## FeSi, B20 structure: zone-centre phonons

**Gathering the values.** The cubic cell of FeSi has nine optical modes, 2A + 2E + 5T, all Raman-active; only the T modes are infrared-active. Papers [1] and [2] share four authors and print the same 300 K lines, so they count as one experiment. The room-temperature values are entered under [1], the 4 K values under [2], and the Raman values reprinted in both are entered once.

| quantity | paper | description | value | conditions | method and sample |
| --- | --- | --- | --- | --- | --- |
| T phonon, lowest of five (cm⁻¹) | [1] | T mode, lowest observed infrared-active phonon | 198 | 300 K | FTIR reflectivity, Kramers-Kronig; floating-zone single crystal |
|  | [1], cited | T mode | 193 | – | Raman spectroscopy; quoted from earlier experiment |
|  | [2] | T symmetry infrared-active mode, lowest observed | 207 | 4 K | far-infrared reflectivity, Kramers-Kronig; floating-zone single crystal |
|  | [2], cited | lowest infrared peak of earlier work, attributed to a phonon | 205 | – | infrared spectroscopy, Schlesinger et al. [7] |
|  | [2], cited | infrared peak of earlier work, interpreted as a phonon | 200 | – | infrared spectroscopy, Degiorgi et al. [8] |
| T phonon, third of five (cm⁻¹) | [1] | T mode, second observed infrared-active phonon | 318 | 300 K | FTIR reflectivity, Kramers-Kronig; floating-zone single crystal |
|  | [1], cited | third of five Raman T modes | 311 | – |  |
|  | [2] | T symmetry infrared-active mode, second observed | 329 | 4 K | far-infrared reflectivity, Kramers-Kronig; floating-zone single crystal |
|  | [2], cited | middle infrared peak of earlier work, neighbouring mode not resolved | 332 | – | infrared spectroscopy, Schlesinger et al. [7] |
|  | [2], cited | infrared peak once thought possibly excitonic, neighbouring mode not resolved | 330 | – | infrared spectroscopy, Degiorgi et al. [8] |
| T phonon, fourth of five (cm⁻¹) | [1] | T mode, third observed infrared-active phonon | 338 | 300 K | FTIR reflectivity, Kramers-Kronig; floating-zone single crystal |
|  | [1], cited | fourth of five Raman T modes | 333 | – |  |
|  | [2] | T symmetry infrared-active mode, third observed | 347 | 4 K | far-infrared reflectivity, Kramers-Kronig; floating-zone single crystal |
| T phonon, highest of five (cm⁻¹) | [1] | T mode, highest observed infrared-active phonon | 445 | 300 K | FTIR reflectivity, Kramers-Kronig; floating-zone single crystal |
|  | [1], cited | T mode, highest | 436 | – | Raman spectroscopy; quoted from earlier experiment |
|  | [2] | T symmetry infrared-active mode, highest observed | 454 | 4 K | far-infrared reflectivity, Kramers-Kronig; floating-zone single crystal |
|  | [2], cited | highest infrared peak of earlier work, attributed to a phonon | 466 | – | infrared spectroscopy, Schlesinger et al. [7] |
|  | [2], cited | highest infrared peak, earlier proposed excitonic, here reassigned as phonon | 460 | – | infrared spectroscopy, Degiorgi et al. [8] |
| E phonon, lower of two (cm⁻¹) | [1], cited | E mode, lower | 180 | – | Raman spectroscopy; quoted from earlier experiment |
| E phonon, upper of two (cm⁻¹) | [1], cited | E mode, upper | 315 | – | Raman spectroscopy; quoted from earlier experiment |
| A phonon, lower of two (cm⁻¹) | [1], cited | A mode | 219 | – | Raman spectroscopy; quoted from earlier experiment |
| T phonon, second of five (cm⁻¹) | [1], cited | T mode, not seen in infrared | 260 | – | Raman spectroscopy; quoted from earlier experiment |

Cooling from 300 K to 4 K raises the four infrared lines by 9 to 11 cm⁻¹. The cited Raman T lines lie another 5 to 9 cm⁻¹ below the 300 K infrared ones. A longitudinal component would shift them the other way; heating by the laser has the right sign but is a guess.

The two earlier infrared studies cited in [2] place the lowest line at 205 and 200 cm⁻¹, below the 207 cm⁻¹ found at 4 K, but the highest at 466 and 460 cm⁻¹, above 454 cm⁻¹. No common scale factor brings both ends onto the 4 K lines. Their single peak at 332 or 330 cm⁻¹ may blend two modes, since [2] suggests that broadening hid the upper one. It falls between the two lines of the pair both at 300 K and at 4 K, so it does not betray its temperature.

For a static crystal the fair target is the 4 K set: 207, 329, 347 and 454 cm⁻¹. At 300 K the gap has closed, the lines are broader, and [1] estimates 10²¹ to 10²² carriers per cm³. Three of the four lines are clearly asymmetric in [1], which can move a peak off the phonon frequency by a fraction of the line width. The remaining modes have only Raman values without a stated temperature, and their targets probably lie somewhat higher than the table shows.

**Setting up the runs.** Phonons were computed with VASP 6.6.1 in LDA and PBEsol. LDA tends to bind too tightly and serves as the stiff end. PBEsol was made to improve the lattice constants of solids, on which phonons depend, at a similar expected cost. For r2SCAN only the relaxed cell is at hand, not the phonons. The phonon runs took 31 min (PBEsol) and 51 min (LDA) of CPU time on processors of the same type, in shared hosts.

| quantity | measured range | LDA: value, place | PBEsol: value, place |
| --- | --- | --- | --- |
| T phonon, lowest of five (cm⁻¹) | others: 193 to 205; below 150 K: 207 | 234.2, +41.2 / +27.2 | 234.2, +41.2 / +27.2 |
| T phonon, third of five (cm⁻¹) | 311 to 332 | 357.2, +25.2 (+7.6 %) | 352.5, +20.5 (+6.2 %) |
| T phonon, fourth of five (cm⁻¹) | others: 333 to 338; below 150 K: 347 | 382.8, +49.8 / +35.8 | 376.8, +43.8 / +29.8 |
| T phonon, highest of five (cm⁻¹) | 436 to 466 | 488.0, +22.0 (+4.7 %) | 481.4, +15.4 (+3.3 %) |
| E phonon, lower of two (cm⁻¹) | 180 | 214.8, +34.8 (+19.3 %) | 212.9, +32.9 (+18.3 %) |
| E phonon, upper of two (cm⁻¹) | 315 | 360.0, +45.0 (+14.3 %) | 354.5, +39.5 (+12.5 %) |
| A phonon, lower of two (cm⁻¹) | 219 | 252.1, +33.1 (+15.1 %) | 249.9, +30.9 (+14.1 %) |
| T phonon, second of five (cm⁻¹) | 260 | 310.8, +50.8 (+19.5 %) | 306.2, +46.2 (+17.8 %) |

Range: measured and cited values, without nominal or rough ones where firmer ones exist. Place: inside the range, or computed less its nearer end; for a wide or divided range, computed less its lower / upper end.

Settings of the self-consistent runs (cutoff, k mesh or basis, occupations): all levels: 600 eV, 8×8×8, gaussian 0.03 eV.

The PBEsol run first relaxes cell and atoms (`ISIF = 3`), then displaces the atoms by 0.015 Å both ways (`IBRION = 6`, `NFREE = 2`). One unit cell suffices for zone-centre modes. There is no `ISPIN` line, so the electrons are not spin-polarised.

Input file:

```
=== INCAR.step1 ===
SYSTEM = FeSi
PREC = Accurate ; ENCUT = 600
EDIFF = 1E-8 ; ISMEAR = 0
SIGMA = 0.03 ; LREAL = .FALSE.
LASPH = .TRUE. ; NELM = 80
ALGO = Fast ; ISIF = 3
LWAVE = .FALSE. ; LCHARG = .FALSE.
GGA = PS ; KPAR = 2
IBRION = 2 ; NSW = 40
EDIFFG = -0.002
=== INCAR.step2 ===
SYSTEM = FeSi
PREC = Accurate ; ENCUT = 600
EDIFF = 1E-8 ; ISMEAR = 0
SIGMA = 0.03 ; LREAL = .FALSE.
LASPH = .TRUE. ; NELM = 80
ALGO = Fast ; ISIF = 2
LWAVE = .FALSE. ; LCHARG = .FALSE.
GGA = PS ; KPAR = 2
IBRION = 6 ; NFREE = 2
POTIM = 0.015 ; NSW = 1
=== KPOINTS ===
Automatic mesh
0
G
  8 8 8
  0 0 0
=== POSCAR at the start ===
FeSi
1.0
    4.4062665076      0.0000000000      0.0000000000
   -0.0000000000      4.4062665076      0.0000000000
    0.0000000000     -0.0000000000      4.4062665076
  Fe              Si
     4     4
Direct
     0.1372158926830286    0.1372158926830286    0.1372158926830286
     0.3627841073169713    0.8627841073169714    0.6372158926830286
     0.6372158926830286    0.3627841073169713    0.8627841073169714
     0.8627841073169714    0.6372158926830286    0.3627841073169713
     0.8410393182158028    0.8410393182158028    0.8410393182158028
     0.6589606817841972    0.1589606817841972    0.3410393182158027
     0.3410393182158027    0.6589606817841972    0.1589606817841972
     0.1589606817841972    0.3410393182158027    0.6589606817841972
=== PAW datasets ===
Fe Si (PBE set)
[the cell comes from an earlier relaxation]
```

Launched with:

```
cp INCAR.step1 INCAR
mpirun -np 2 vasp_std > vasp.out
cp CONTCAR POSCAR
cp INCAR.step2 INCAR
mpirun -np 2 vasp_std > vasp.out
```

Printed output ([...] marks what is left out):

```
--- OSZICAR ---
[last line of the first step]
   4 F= -.63821695E+02 E0= -.63821688E+02  d E =-.163616E-05
--- OUTCAR ---
 The point group associated with its full space group is T   .
 Subroutine INISYM returns: Found 12 space group operations
 Found     45 irreducible k-points:
[...]
   1 f  =   14.431964 THz    90.678705 2PiTHz  481.398505 cm-1    59.685781 meV
   2 f  =   14.431964 THz    90.678705 2PiTHz  481.398505 cm-1    59.685781 meV
   3 f  =   14.431964 THz    90.678705 2PiTHz  481.398505 cm-1    59.685781 meV
   4 f  =   12.407063 THz    77.955877 2PiTHz  413.855081 cm-1    51.311467 meV
   5 f  =   11.297313 THz    70.983109 2PiTHz  376.837790 cm-1    46.721910 meV
   6 f  =   11.297313 THz    70.983109 2PiTHz  376.837790 cm-1    46.721910 meV
   7 f  =   11.297313 THz    70.983109 2PiTHz  376.837790 cm-1    46.721910 meV
   8 f  =   10.627568 THz    66.774982 2PiTHz  354.497524 cm-1    43.952072 meV
   9 f  =   10.627568 THz    66.774982 2PiTHz  354.497524 cm-1    43.952072 meV
  10 f  =   10.567412 THz    66.397010 2PiTHz  352.490934 cm-1    43.703286 meV
  11 f  =   10.567412 THz    66.397010 2PiTHz  352.490934 cm-1    43.703286 meV
  12 f  =   10.567412 THz    66.397010 2PiTHz  352.490934 cm-1    43.703286 meV
  13 f  =    9.179690 THz    57.677691 2PiTHz  306.201488 cm-1    37.964129 meV
  14 f  =    9.179690 THz    57.677691 2PiTHz  306.201488 cm-1    37.964129 meV
  15 f  =    9.179690 THz    57.677691 2PiTHz  306.201488 cm-1    37.964129 meV
  16 f  =    7.492076 THz    47.074103 2PiTHz  249.908760 cm-1    30.984723 meV
  17 f  =    7.021424 THz    44.116908 2PiTHz  234.209494 cm-1    29.038263 meV
  18 f  =    7.021424 THz    44.116908 2PiTHz  234.209494 cm-1    29.038263 meV
  19 f  =    7.021424 THz    44.116908 2PiTHz  234.209494 cm-1    29.038263 meV
  20 f  =    6.382672 THz    40.103514 2PiTHz  212.903037 cm-1    26.396600 meV
  21 f  =    6.382672 THz    40.103514 2PiTHz  212.903037 cm-1    26.396600 meV
  22 f/i=    0.001083 THz     0.006804 2PiTHz    0.036121 cm-1     0.004478 meV
  23 f/i=    0.001083 THz     0.006804 2PiTHz    0.036121 cm-1     0.004478 meV
  24 f/i=    0.001083 THz     0.006804 2PiTHz    0.036121 cm-1     0.004478 meV
```

Time: 16 min of wall time (31 min of CPU time) on 2 MPI ranks of Intel Xeon Platinum 8488C (Sapphire Rapids), shared host; peak memory 1 GiB.

**Reading the output.** Triply degenerate entries are T modes, pairs are E and single ones A. The last three are translations and come out at 0.04 cm⁻¹, close to zero as they should. The smearing of 0.03 eV looks wide beside the measured gap of 70 meV, but `F` and `E0` at the end of the relaxation differ by only 7 × 10⁻⁶ eV. On this mesh there are hardly any partly filled states.

The calculated order matches the Raman order throughout, including the close pair of a T and an E mode (352.5 and 354.5 cm⁻¹, against 311 and 315 cm⁻¹ measured). Only one A mode was seen, at 219 cm⁻¹. We take it as the lower one, since the other is calculated at 413.9 cm⁻¹ in PBEsol and 417.8 cm⁻¹ in LDA.

No mode at either level comes near 140 or 820 cm⁻¹, where earlier infrared work had reported phonons that [1] does not find. The highest T mode also supports reading the line near 460 cm⁻¹ as a phonon, as both papers do, and not as an exciton.

The Raman line at 260 cm⁻¹ has a calculated partner, but the runs give no infrared intensities. They cannot say why the line is missing there: [1] puts its strength below the detection limit, and [2] suggests a hidden symmetry.

**Weighing the outcome.** Every tabled mode is calculated too high. Against the 4 K lines the excess is 27.2, 28.2, 35.8 and 34.0 cm⁻¹ in LDA and 27.2, 23.5, 29.8 and 27.4 cm⁻¹ in PBEsol, or 6 to 13 %. The four modes known only from Raman are missed by 12.5 to 19.5 %, part of which may come from the lower Raman values. The choice of measurement does not remove it, although for the highest mode, and barely for the third T mode in PBEsol if the possibly blended peak at 332 cm⁻¹ is counted, the distance to the top of the range is smaller than the range itself. PBEsol is nowhere noticeably above LDA, but the two differ by at most 6.6 cm⁻¹, less than the measured thermal shift. That supports no lesson about the functionals.

Zero-point anharmonicity is missing from the runs and usually has the right sign. Its size is unknown here; the whole measured softening up to 300 K, electronic part included, is well below the excess.

Paper [1] offers another mechanism, a coupling of the phonons to electron–hole excitations across the gap. In its fitted model this lowers the four frequencies by roughly 2 to 5 %. The calculation already contains the static electronic response as each functional describes it, but with a smallest gap on the mesh of 0.13 eV in LDA and 0.14 eV in PBEsol, and a direct gap, the closer partner of an absorption onset, of 0.15 and 0.16 eV, about twice the measured one or more, so perhaps only part of that lowering. Even if that response were wholly absent, the model's shift would fall short on each of the four lines.

The cell is another suspect. It relaxes to 4.373 Å in LDA, 4.406 Å in PBEsol and 4.405 Å in r2SCAN, while the usual room-temperature value, as recalled, is 4.49 Å. Allowing a rough, recalled 0.1 to 0.5 % for thermal and zero-point lengthening still leaves PBEsol more than 1 % short and LDA more than 2 %. For PBEsol that is a large error, if (as recalled) not a rare one in iron-bearing solids. A fault common to the runs cannot be ruled out, though the pressure left in each cell is negligible.

The bonds point the same way. Paper [1] quotes Fe–Si distances from 2.27 to 2.52 Å; PBEsol gives 2.26 to 2.47 Å and LDA 2.244 to 2.452 Å. Shorter bonds should be stiffer, which argues for the observed sign but does not fix the size.

Why the cell is short is conjecture. Electron correlation or fluctuating iron moments, absent from these runs, could weaken the bonds and so lengthen the cell and soften the modes together. Paper [1] discusses two such pictures, a Kondo insulator and a singlet state of the 3d electrons, and finds that neither yields the resonant Fe–Si bonding it infers.

**Largest open doubt.** If the short cell causes the excess, the lowest T mode ought to show it, since relative to the 4 K lines it is missed by the most, 13.1 %. Yet it comes out at 234.2 cm⁻¹ in both LDA and PBEsol, although their cells differ. The other three infrared lines do fall from LDA to PBEsol, by 1.3 to 1.6 % for a cell 0.8 % longer, but that trend, carried to the recalled length, would remove only about half of their PBEsol excess, a shift of the same size as the coupling model's. Neither finding settles the matter, since the functional changes along with the cell: the two changes may offset each other, or the modes may be too stiff for another reason. PBEsol phonons with the cell held at its measured low-temperature length would separate the two.

Not tabled: 18 values judged unlike the model in sample, phase or kind, or repeated from another paper.

Sources:

[1] "Infrared spectroscopic study of phonons coupled to charge excitations in FeSi" (1996, arXiv:cond-mat/9612045)  
[2] "Optical phonons in the reflectivity spectrum of FeSi" (1997, arXiv:cond-mat/9706155)
